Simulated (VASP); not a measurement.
# Hf7GaO15 (a cell with a defect) in VASP: a series of runs, part 2 of 2

VASP 6.6.1. Earlier steps stand in the parts before.

**4. Single point, PBE**

File INCAR:

```
SYSTEM = Hf7GaO15
  PREC = Accurate
  ENCUT = 520
  EDIFF = 1E-6
  ISMEAR = -1
  SIGMA = 0.01
  LREAL = .FALSE.
  LASPH = .TRUE.
  NELM = 120
  ALGO = Normal
  ISIF = 2
  LWAVE = .FALSE.
  LCHARG = .FALSE.
  GGA = PE
  NBANDS = 104
  NELECT = 174.0
  GGA_COMPAT = .FALSE.
```

File KPOINTS:

```
Automatic mesh
0
G
  1 1 1
  0 0 0
```

File POSCAR:

```
Hf7GaO15
1.0
   -0.8929106187      5.2124939765      5.2775973300
    4.2687115496      0.0000000000      5.2725637241
    5.1616221682      5.2124939765     -0.0050336059
Hf Ga O
7 1 15
Direct
    0.4400364394      0.2713013401      0.0147604904
    0.9334891463      0.7855579494      0.5177934482
    0.0107677338      0.7823605631      0.9454827366
    0.4976177679      0.2829028900      0.4459614968
    0.0772198209      0.2131464314      0.4846445123
    0.5442273969      0.7469491318      0.9786191579
    0.9777558868      0.2313737825      0.0558073995
    0.6311693949      0.5983792068      0.5118987404
    0.1091076071      0.8553977277      0.6157781663
    0.6363040990      0.3362300726      0.1095054323
    0.0936574391      0.4224400319      0.1382443829
    0.6143934113      0.9367381606      0.6430050983
    0.3462314715      0.6577219091      0.9256814855
    0.8647992100      0.1704455616      0.3888942080
    0.3880621420      0.1001401510      0.3593258888
    0.8853795176      0.5845274059      0.8622234019
    0.2955885098      0.0447192729      0.0371516635
    0.0237170915      0.1392879071      0.8021219636
    0.5450847181      0.6149165191      0.2933190137
    0.1764363306      0.4682475200      0.4783864282
    0.6937923417      0.9705642279      0.9698205638
    0.4744930011      0.3796120435      0.6924397941
    0.9542489049      0.8798113611      0.2036103560
```

Potentials or basis: VASP PAW PBE potentials, release 64 (Hf_pv, Ga_d, O).

Launch:

```
> cat potpaw_PBE.64/Hf_pv/POTCAR potpaw_PBE.64/Ga_d/POTCAR potpaw_PBE.64/O/POTCAR > POTCAR
> mpirun -np 1 vasp_gam > vasp.out
```

OUTCAR:

```text
SYSTEM = Hf7GaO15
   PREC = Accurate
   ENCUT = 520
   EDIFF = 1E-6
   ISMEAR = -1
   LREAL = .FALSE.
   LASPH = .TRUE.
   NELM = 120
   ISIF = 2
   GGA = PE
   NELECT = 174.0

 ion  position               nearest neighbor table
   1  0.440  0.271  0.015-  21 2.07  22 2.08  10 2.13  17 2.18  13 2.22  15 2.22  11 2.22   6 3.37
                             5 3.39   4 3.40   3 3.44   7 3.47   6 3.54
   2  0.933  0.786  0.518-   9 2.03  23 2.06  12 2.07  20 2.10  14 2.22  16 2.25   8 3.09   3 3.41
                             4 3.42   7 3.42   5 3.43   6 3.44   5 3.60
   3  0.011  0.782  0.945-  21 2.06  23 2.09   9 2.11  11 2.14  13 2.20  18 2.21  16 2.33   7 3.36
                             5 3.39   2 3.41   1 3.44   6 3.51   7 3.57
   4  0.498  0.283  0.446-  20 2.08  22 2.10  12 2.11  19 2.16  15 2.17  10 2.18  14 2.37   8 3.02
                             5 3.28   1 3.40   2 3.42   6 3.51   7 3.53
   5  0.077  0.213  0.485-  15 2.00  18 2.06   9 2.11  14 2.15  20 2.16  11 2.28   8 3.10   4 3.28
                             3 3.39   1 3.39   2 3.43   7 3.46   2 3.60
   6  0.544  0.747  0.979-  13 2.06  17 2.07  19 2.08  12 2.18  16 2.20  21 2.24  10 2.35   1 3.37
                             2 3.44   7 3.47   4 3.51   3 3.51   1 3.54
[... 233 lines left out ...]
      2     -27.0691      2.00000
      3     -27.0072      2.00000
      4     -27.0053      2.00000
      5     -26.9952      2.00000
      6     -26.9215      2.00000
[... 91 lines left out ...]
     98       8.3490      0.00000
     99       8.4626      0.00000
 [bands above 99 left out]

------------------------ aborting loop because EDIFF is reached ----------------------------------------

  FORCE on cell =-STRESS in cart. coord.  units (eV):
  Direction    XX          YY          ZZ          XY          YZ          ZX
  --------------------------------------------------------------------------------------
  -------------------------------------------------------------------------------------
  Total        4.4843435      2.4717893      5.4994248      0.0165544      1.1170217      2.5092302
  in kB       25.3036452     13.9474777     31.0314086      0.0934111      6.3029788     14.1587440
  external PRESSURE =      23.4275105 kB  Pullay stress =       0.0000000 kB

 VOLUME and BASIS-vectors are now :
 -----------------------------------------------------------------------------
  energy-cutoff  :      520.00
  volume of cell :      283.94
      direct lattice vectors                 reciprocal lattice vectors
    -0.892910619  5.212493977  5.277597330    -0.096792351  0.095923372  0.078363895
     4.268711550  0.000000000  5.272563724     0.096977163 -0.095923372  0.111147536
     5.161622168  5.212493977 -0.005033606     0.096792351  0.095923372 -0.078363895

 POSITION                                       TOTAL-FORCE (eV/Angst)
 -----------------------------------------------------------------------------------
      0.84138      2.37063      3.75271         0.079264      0.102192      0.133589
      5.19245      7.56480      9.06588        -0.046550     -0.024663      0.117625
      8.21028      4.98445      4.17711        -0.150379     -0.017933     -0.011793
      3.06519      4.91840      4.11560        -0.286461     -0.006190     -0.041341
      3.34246      2.92871      1.52892        -0.333147      0.306567     -0.249115
      7.75383      7.93783      6.80562        -0.288015      0.130434      0.118648
[... 15 lines left out ...]
      4.77089      6.08263      4.50223        -0.034515     -0.084702     -0.336064
      3.95456      6.03533      9.67398         0.135783      0.136138     -0.272119
 -----------------------------------------------------------------------------------
    total drift:                               -0.000869     -0.000237      0.001150

  FREE ENERGIE OF THE ION-ELECTRON SYSTEM (eV)
  ---------------------------------------------------
  free  energy   TOTEN  =      -216.9762024048 eV

  energy  without entropy=     -216.9762024048  energy(sigma->0) =     -216.97620240
```

Run time: 63 s. Hardware: 1 thread of Intel Xeon 8481C, shared host; peak memory 0.38 GiB.

Results:

- Free energy: -216.9762 eV
- Largest force: 0.517 eV/Å

Forces on the atoms (eV/Å):
```
Hf   0.079  0.102  0.134
Hf  -0.047 -0.025  0.118
Hf  -0.150 -0.018 -0.012
Hf  -0.286 -0.006 -0.041
Hf  -0.333  0.307 -0.249
Hf  -0.288  0.130  0.119
Hf   0.104 -0.108  0.034
Ga   0.139 -0.073  0.059
O    0.438 -0.079 -0.200
O    0.009  0.109 -0.048
O   -0.173  0.063  0.112
O   -0.020  0.088  0.097
O    0.088  0.024 -0.077
O    0.018  0.116  0.216
O    0.213 -0.255  0.023
O    0.089 -0.111  0.086
O    0.204 -0.018 -0.171
O   -0.186 -0.048  0.248
O   -0.021 -0.081 -0.126
O    0.004 -0.095  0.070
O    0.019 -0.073  0.216
O   -0.035 -0.085 -0.336
O    0.136  0.136 -0.272
```

Caveat: the k points lie up to 1.11 Å⁻¹ apart, too coarse for converged energies, forces and pressures; the cell carries a net charge on a neutralising background, which shifts energy and pressure; the cell is charged against a uniform background, so pressure and absolute levels hang on convention.
